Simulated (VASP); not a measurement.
# MnAu4: what a Hubbard U does to the moments, part 2 of 2

How do the moments of MnAu4 change with U? The starting structure is a computed structure from the Materials Project. The reference starts from ferromagnetic moments.

VASP 6.6.1.

Results so far: PBEsol 3.95 μB on Mn; PBEsol+U (Mn d 1 eV) 4.12 μB on Mn.

**4. Run with PBEsol+U (Mn d 2 eV) (continued)**

Level of this step: PBEsol, DFT+U (Mn d 2 eV), spin-polarised from a ferromagnetic start (one magnetic atom a cell); plane waves and PAW (Au, Mn_pv) (VASP).

OUTCAR, selected parts (step 4):

```text
  Total       -2.2660272     -2.2660272     -2.0889928      0.0000001      0.0000000     -0.0000000
  in kB      -42.5418051    -42.5418051    -39.2182079      0.0000017      0.0000000     -0.0000000
  external PRESSURE =     -41.4339394 kB  Pullay stress =       0.0000000 kB

 POSITION                                       TOTAL-FORCE (eV/Angst)
 -----------------------------------------------------------------------------------
      1.33623      3.92842      0.00000        -0.067343     -0.022151     -0.000000
      0.66314      1.92905      2.00106        -0.022151      0.067343     -0.000000
      2.60213      1.33623     -0.00000         0.022151     -0.067343      0.000000
      1.92905     -0.66314      2.00106         0.067343      0.022151      0.000000
      0.00000      0.00000      0.00000        -0.000000     -0.000000     -0.000000
 -----------------------------------------------------------------------------------
    total drift:                                0.000000      0.000000      0.000000

  FREE ENERGIE OF THE ION-ELECTRON SYSTEM (eV)
  ---------------------------------------------------
  free  energy   TOTEN  =       -24.7720880807 eV

  energy  without entropy=      -24.7733082580  energy(sigma->0) =      -24.77249481

 magnetization (x)
# of ion       s       p       d       tot
------------------------------------------
    1       -0.021  -0.014   0.039   0.004
    2       -0.021  -0.014   0.039   0.004
    3       -0.021  -0.014   0.039   0.004
    4       -0.021  -0.014   0.039   0.004
    5        0.032   0.028   4.188   4.247
--------------------------------------------------
tot         -0.051  -0.029   4.345   4.265

[... 2 parts as in an earlier step ...]

[... 1 further part left out ...]
[key lines of the parts left out:]
E-fermi :   8.7579
```

PBEsol+U (Mn d 2 eV): the moments inside the Mn spheres have a mean size of 4.25 μB, and the cell carries 4.39 μB, with no gap.

**5. Run with PBEsol+U (Mn d 4 eV)**

Against step 2 the input has LDAU = .TRUE., LDAUTYPE = 2, LDAUL = -1 2, LDAUU = 0 4, LDAUJ = 0 0 and LDAUPRINT = 1.

Input file INCAR:

```
SYSTEM = MnAu4
PREC = Accurate
ENCUT = 400
EDIFF = 1E-07
NELM = 200
ISMEAR = 1
SIGMA = 0.15
LREAL = .FALSE.
ALGO = Normal
GGA = PS
NBANDS = 40
ISPIN = 2
MAGMOM = 0 0 0 0 4.8
LDAU = .TRUE.
LDAUTYPE = 2
LDAUL = -1 2
LDAUU = 0 4
LDAUJ = 0 0
LDAUPRINT = 1
LASPH = .TRUE.
LMAXMIX = 4
LORBIT = 11
LWAVE = .FALSE.
LCHARG = .FALSE.
KPAR = 8
```

Input file POSCAR:

```
MnAu4
1.0
   -3.2652766479      3.2652766479      2.0010586799
    3.2652766479     -3.2652766479      2.0010586799
    3.2652766479      3.2652766479     -2.0010586799
Au Mn
4 1
Direct
    0.6015449650      0.2046117350      0.8061567000
    0.7953882650      0.6015449650      0.3969332300
    0.2046117350      0.3984550350      0.6030667700
    0.3984550350      0.7953882650      0.1938433000
    0.0000000000      0.0000000000      0.0000000000
```

Input file KPOINTS:

```
Automatic mesh
0
Gamma
10 10 10
0 0 0
```

Potentials, in the order of the species: Au and Mn_pv (PBE family, release 64).

Run with:

```
mpirun -np 8 vasp_std
```

The log of the run:

```text
[... set-up lines as in an earlier step ...]
 entering main loop
       N       E                     dE             d eps       ncg     rms          rms(c)
DAV:   1     0.403831511111E+03    0.40383E+03   -0.25264E+04 24832   0.121E+03
DAV:   2    -0.920388543178E+01   -0.41304E+03   -0.38980E+03 23856   0.332E+02
DAV:   3    -0.248573183001E+02   -0.15653E+02   -0.15398E+02 26360   0.719E+01
DAV:   4    -0.250295955889E+02   -0.17228E+00   -0.17219E+00 25104   0.757E+00
[...]
DAV:  14    -0.241179085677E+02   -0.23187E-05   -0.78007E-06 25592   0.303E-02    0.117E-02
DAV:  15    -0.241179082902E+02    0.27756E-06   -0.44672E-07 25912   0.612E-03    0.304E-03
DAV:  16    -0.241179083423E+02   -0.52111E-07   -0.99382E-08 14936   0.335E-03
   1 F= -.24117908E+02 E0= -.24117657E+02  d E =-.754042E-03  mag=     4.5555
```

The job ended after 2.4 min (8 MPI ranks of AMD EPYC 7R43, shared host; peak memory 4.7 GiB; 19 min of CPU time).

OUTCAR, selected parts (step 5):

```text
  Total       -1.4299946     -1.4299946     -1.0605880      0.0000001     -0.0000000      0.0000000
  in kB      -26.8463478    -26.8463478    -19.9112040      0.0000010     -0.0000000      0.0000000
  external PRESSURE =     -24.5346332 kB  Pullay stress =       0.0000000 kB

 POSITION                                       TOTAL-FORCE (eV/Angst)
 -----------------------------------------------------------------------------------
      1.33623      3.92842      0.00000        -0.131260     -0.041547      0.000000
      0.66314      1.92905      2.00106        -0.041547      0.131260      0.000000
      2.60213      1.33623     -0.00000         0.041547     -0.131260     -0.000000
      1.92905     -0.66314      2.00106         0.131260      0.041547      0.000000
      0.00000      0.00000      0.00000         0.000000     -0.000000      0.000000
 -----------------------------------------------------------------------------------
    total drift:                                0.000000      0.000000      0.000000

  FREE ENERGIE OF THE ION-ELECTRON SYSTEM (eV)
  ---------------------------------------------------
  free  energy   TOTEN  =       -24.1179083423 eV

  energy  without entropy=      -24.1171542999  energy(sigma->0) =      -24.11765699

 magnetization (x)
# of ion       s       p       d       tot
------------------------------------------
    1       -0.020  -0.012   0.031  -0.002
    2       -0.020  -0.012   0.031  -0.002
    3       -0.020  -0.012   0.031  -0.002
    4       -0.020  -0.012   0.031  -0.002
    5        0.034   0.031   4.368   4.433
--------------------------------------------------
tot         -0.048  -0.017   4.491   4.426

[... 2 parts as in an earlier step ...]

[... 1 further part left out ...]
[key lines of the parts left out:]
E-fermi :   8.8323
```

PBEsol+U (Mn d 4 eV): the moments inside the Mn spheres have a mean size of 4.43 μB, and the cell carries 4.56 μB, with no gap.

**6. The runs compared**

| run | mean size of the moment on Mn (μB) | cell (μB) | gap on the mesh (eV) | core minutes |
| --- | --- | --- | --- | --- |
| PBEsol | 3.95 | 4.15 | none | 17.5 |
| PBEsol+U (Mn d 1 eV) | 4.12 | 4.29 | none | 17.2 |
| PBEsol+U (Mn d 2 eV) | 4.25 | 4.39 | none | 18.7 |
| PBEsol+U (Mn d 4 eV) | 4.43 | 4.56 | none | 19.3 |

Core minutes are wall time times ranks of the run shown, on a shared host.

**7. Outcome**

```json
{
  "mean size of the moment on Mn, PBEsol": "3.95 μB",
  "mean size of the moment on Mn, PBEsol+U (Mn d 1 eV)": "4.12 μB",
  "mean size of the moment on Mn, PBEsol+U (Mn d 2 eV)": "4.25 μB",
  "mean size of the moment on Mn, PBEsol+U (Mn d 4 eV)": "4.43 μB"
}
```

What this shows: In order of rising U the Mn moment is 3.95, 4.12, 4.25, 4.43 μB, and no run opens a gap in this ferromagnetic order. DFT+U can end in one of several states, and no search among them was made. Orbital moments aren't included. Moments are counted inside the PAW spheres, so the part between the atoms is missing from them. The magnetic order was set by hand and not searched for; longer or canted orders weren't tried. Further runs on this material are not shown.

[Lines on the potential files, build, host, timing and source positions are cut from VASP's logs without a mark.]

[Logs are printed without paths, hosts, clocks, repeated set-up lines and the standing remarks that a program may print on its own settings, such as how far it seeks lower states.]

[Hosts, paths, dates, database ids (printed as entryN), source tags and the programs' standing remarks are cut or masked in the printed files.]
